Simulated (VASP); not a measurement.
# AgB2 (P6/mmm) in VASP: notebook, part 2 of 2

VASP 6.6.1. Earlier steps stand in the parts before.

## (5) Single point, r2SCAN

File INCAR:

```
SYSTEM = AgB2
PREC = Low
ENCUT = 460
EDIFF = 1E-6
ISMEAR = 0
SIGMA = 0.05
LREAL = .False.
LASPH = .True.
NELM = 100
ALGO = Normal
ISIF = 2
LWAVE = .False.
LCHARG = .False.
METAGGA = R2SCAN
LMIXTAU = .True.
ADDGRID = .False.
```

File KPOINTS:

```
regular mesh
0
Gamma
  4 4 3
  0 0 0
```

File POSCAR:

```
AgB2
1.0
    3.0000000000      0.0000000000      0.0000000000
   -1.5000000000      2.5980762114      0.0000000000
    0.0000000000      0.0000000000      3.2400000000
Ag B
1 2
Direct
    0.0000000000      0.0000000000      0.0000000000
    0.6666666667      0.3333333333      0.5000000000
    0.3333333333      0.6666666667      0.5000000000
```

Potentials or basis: VASP PAW PBE potentials, release 64 (Ag, B).

Run with:

```sh
$ cat potpaw_PBE.64/Ag/POTCAR potpaw_PBE.64/B/POTCAR > POTCAR
$ mpirun -np 1 vasp_std > vasp.out
```

OUTCAR:

```text
SYSTEM = AgB2
   PREC = Low
   ENCUT = 460
   EDIFF = 1E-6
   ISMEAR = 0
   LREAL = .False.
   LASPH = .True.
   NELM = 100
   ISIF = 2
   METAGGA = R2SCAN

 Found      8 irreducible k-points:

 Following reciprocal coordinates:
            Coordinates               Weight
  0.000000  0.000000  0.000000      1.000000
  0.250000 -0.000000  0.000000      6.000000
  0.500000 -0.000000  0.000000      3.000000
  0.250000  0.250000  0.000000      6.000000
  0.000000  0.000000  0.333333      2.000000
  0.250000 -0.000000  0.333333     12.000000
   k-points           NKPTS =      8   k-points in BZ     NKDIM =      8   number of bands    NBANDS=     12
   number of dos      NEDOS =    301   number of ions     NIONS =      3
   total plane-waves  NPLWV =   4608
   dimension x,y,z NGX =    16 NGY =   16 NGZ =   18
   dimension x,y,z NGXF=    16 NGYF=   16 NGZF=   18
   ions per type =               1   2
   NGX,Y,Z   is equivalent  to a cutoff of   8.87,  8.87,  9.24 a.u.
   NGXF,Y,Z  is equivalent  to a cutoff of   8.87,  8.87,  9.24 a.u.
 SYSTEM =  AgB2
   PREC   = low       normal or accurate (medium, high low for compatibility)
   ISTART =      0    job   : 0-new  1-cont  2-samecut
   ICHARG =      2    charge: 1-file 2-atom 10-const
   ISPIN  =      1    spin polarized calculation?
   LNONCOLLINEAR =      F non collinear calculations
   LSORBIT =      F    spin-orbit coupling
   LASPH  =      T    aspherical Exc in radial PAW
   ENCUT  =  460.0 eV  33.81 Ry    5.81 a.u.   5.25  5.25  5.67*2*pi/ulx,y,z
   NELM   =    100;   NELMIN=  2; NELMDL= -5     # of ELM steps
   EDIFF  = 0.1E-05   stopping-criterion for ELM
   LREAL  =      F    real-space projection
   EDIFFG = 0.1E-04   stopping-criterion for IOM
   NSW    =      0    number of steps for IOM
   IBRION =     -1    ionic relax: 0-MD 1-quasi-New 2-CG
   NFREE  =      0    steps in history (QN), initial steepest desc. (CG)
   ISIF   =      2    stress and relaxation
   ISYM   =      2    0-nonsym 1-usesym 2-fastsym
   POTIM  = 0.5000    time-step for ionic-motion
   TEBEG  =    0.0;   TEEND  =   0.0 temperature during run
   PSTRESS=    0.0 pullay stress
   NELECT =      17.0000    total number of electrons
   NUPDOWN=      -1.0000    fix difference up-down
   EMIN   =  10.00;   EMAX   =-10.00  energy-range for DOS
   EFERMI =   0.00;   METHOD = LEGACY
   ISMEAR =     0;   SIGMA  =   0.05  broadening in eV -4-tet -1-fermi 0-gaus
   EFERMI_NEDOS =   21; number of points for ismear=-14 and -15
   IALGO  =     38    algorithm
   IMIX   =      4    mixing-type and parameters
     AMIX     =   0.40;   BMIX     =  1.00
     AMIX_MAG =   1.60;   BMIX_MAG =  1.00
  volume/ion in A,a.u.               =       8.42        56.81
  Fermi-wavevector in a.u.,A,eV,Ry     =   1.434779  2.711340 28.008838  2.058591
  Thomas-Fermi vector in A             =   2.554150
   LORBIT       =      0    0 simple, 1 ext, 2 COOP (PROOUT), +10 PAW based schemes
   METAGGA = R2SCAN    functional components
   LHFCALC =     F    Hartree Fock is set to
   AEXX    =    0.0000 exact exchange contribution
   IVDW    =     0    specifies the selected vdW correction
   LEPSILON=     F    determine dielectric tensor
   LRPA    =     F    only Hartree local field effects (RPA)
 non-spin polarized calculation
 Gauss-broadening in eV      SIGMA  =   0.05
  energy-cutoff  :      460.00
  volume of cell :       25.25
 maximum number of plane-waves:       571
   NGX = 11   NGY = 11   NGZ = 11

 number of electron      17.0000467 magnetization

 Free energy of the ion-electron system (eV)
  ---------------------------------------------------
  ext. energy  EPLUGINS =         0.00000000
  ---------------------------------------------------
  free energy    TOTEN  =       -32.99056591 eV

  energy without entropy =      -32.98321882  energy(sigma->0) =      -32.98689237

 E-fermi :  10.4560     XC(G=0): -14.2730

 val. band max:       10.4359267410   @ k =   0.2500  -0.0000   0.3333
 cond. band min:      10.5071661190   @ k =   0.5000  -0.0000   0.3333
 fundamental gap:      0.0712393780
 Fermi energy:        10.4560179296

 k-point     1 :       0.0000    0.0000    0.0000
  band No.  band energies     occupation
      1      -4.5317      2.00000
      2       3.3944      2.00000
      3       3.8242      2.00000
      4       3.8250      2.00000
      5       5.4707      2.00000
      6       5.4708      2.00000
      7       7.2785      2.00000
      8      11.7079      0.00000
      9      11.7082      0.00000
     10      16.4911      0.00000
     11      16.4912      0.00000
     12      16.7934      0.00000
[... 61 lines left out ...]
 k-point     6 :       0.2500   -0.0000    0.3333
  band No.  band energies     occupation
      1      -2.3006      2.00000
      2       2.3632      2.00000
      3       3.6821      2.00000
      4       3.9999      2.00000
      5       4.0683      2.00000
      6       5.1465      2.00000
      7       6.5660      2.00000
      8       9.3863      2.00000
      9      10.4359      1.43014
     10      16.3224      0.00000
     11      17.8533      0.00000
     12      21.7698      0.00000

 [... further k-points ...]
[... 5 lines left out ...]
  --------------------------------------------------------------------------------------
  -------------------------------------------------------------------------------------
  Total        6.1238095      6.1238095     13.4043537      0.0000000     -0.0000000      0.0000000
  in kB      388.5206471    388.5206471    850.4294881      0.0000000     -0.0000000      0.0000000
  external PRESSURE =     542.4902608 kB  Pullay stress =       0.0000000 kB

 VOLUME and BASIS-vectors are now :
 -----------------------------------------------------------------------------
  energy-cutoff  :      460.00
  volume of cell :       25.25
      direct lattice vectors                 reciprocal lattice vectors
     3.000000000  0.000000000  0.000000000     0.333333333  0.192450090  0.000000000
    -1.500000000  2.598076211  0.000000000     0.000000000  0.384900179  0.000000000
     0.000000000  0.000000000  3.240000000     0.000000000  0.000000000  0.308641975

 POSITION                                       TOTAL-FORCE (eV/Angst)
 -----------------------------------------------------------------------------------
      0.00000      0.00000      0.00000         0.000000      0.000000      0.000000
      1.50000      0.86603      1.62000        -0.000000      0.000000      0.000000
     -0.00000      1.73205      1.62000         0.000000      0.000000      0.000000
 -----------------------------------------------------------------------------------
    total drift:                               -0.000000     -0.000000     -0.000000

  FREE ENERGIE OF THE ION-ELECTRON SYSTEM (eV)
  ---------------------------------------------------
  free  energy   TOTEN  =       -32.9905659116 eV

  energy  without entropy=      -32.9832188211  energy(sigma->0) =      -32.98689237
```

stdout:

```text
POSCAR found type information on POSCAR AgB
 POSCAR found :  2 types and       3 ions
 scaLAPACK will be used
 -----------------------------------------------------------------------------
|                                                                             |
|                                                                             |
|     You enforced a specific xc type in the INCAR file but a different       |
|     I HOPE YOU KNOW WHAT YOU ARE DOING!                                     |
|                                                                             |
 -----------------------------------------------------------------------------

 LDA part: xc-table for (None), standard interpolation
 POSCAR, INCAR and KPOINTS ok, starting setup
 FFT: planning ... GRIDC
 FFT: planning ... GRID_SOFT
 FFT: planning ... GRID
 WAVECAR not read
 entering main loop
```

Run time: 5.9 s. Hardware: 1 thread of Intel Xeon 6975P-C (Granite Rapids), shared host; peak memory 0.1 GiB.

The run converged, but some of its settings lie outside the range that counts as converged, so its numbers aren't taken as properties of the crystal.

What came out:

```yaml
Free_energy: -32.9906 eV
Pressure: 54.2 GPa
Band_gap_on_the_k_mesh: none (metal or under the smearing width)
```

Caveat: the k mesh is coarse (spacing up to 0.65 Å⁻¹), so the values aren't converged; the pressure on the cell as given is tens of GPa; the PAW data sets were made with another functional, which shifts forces and pressure a little.
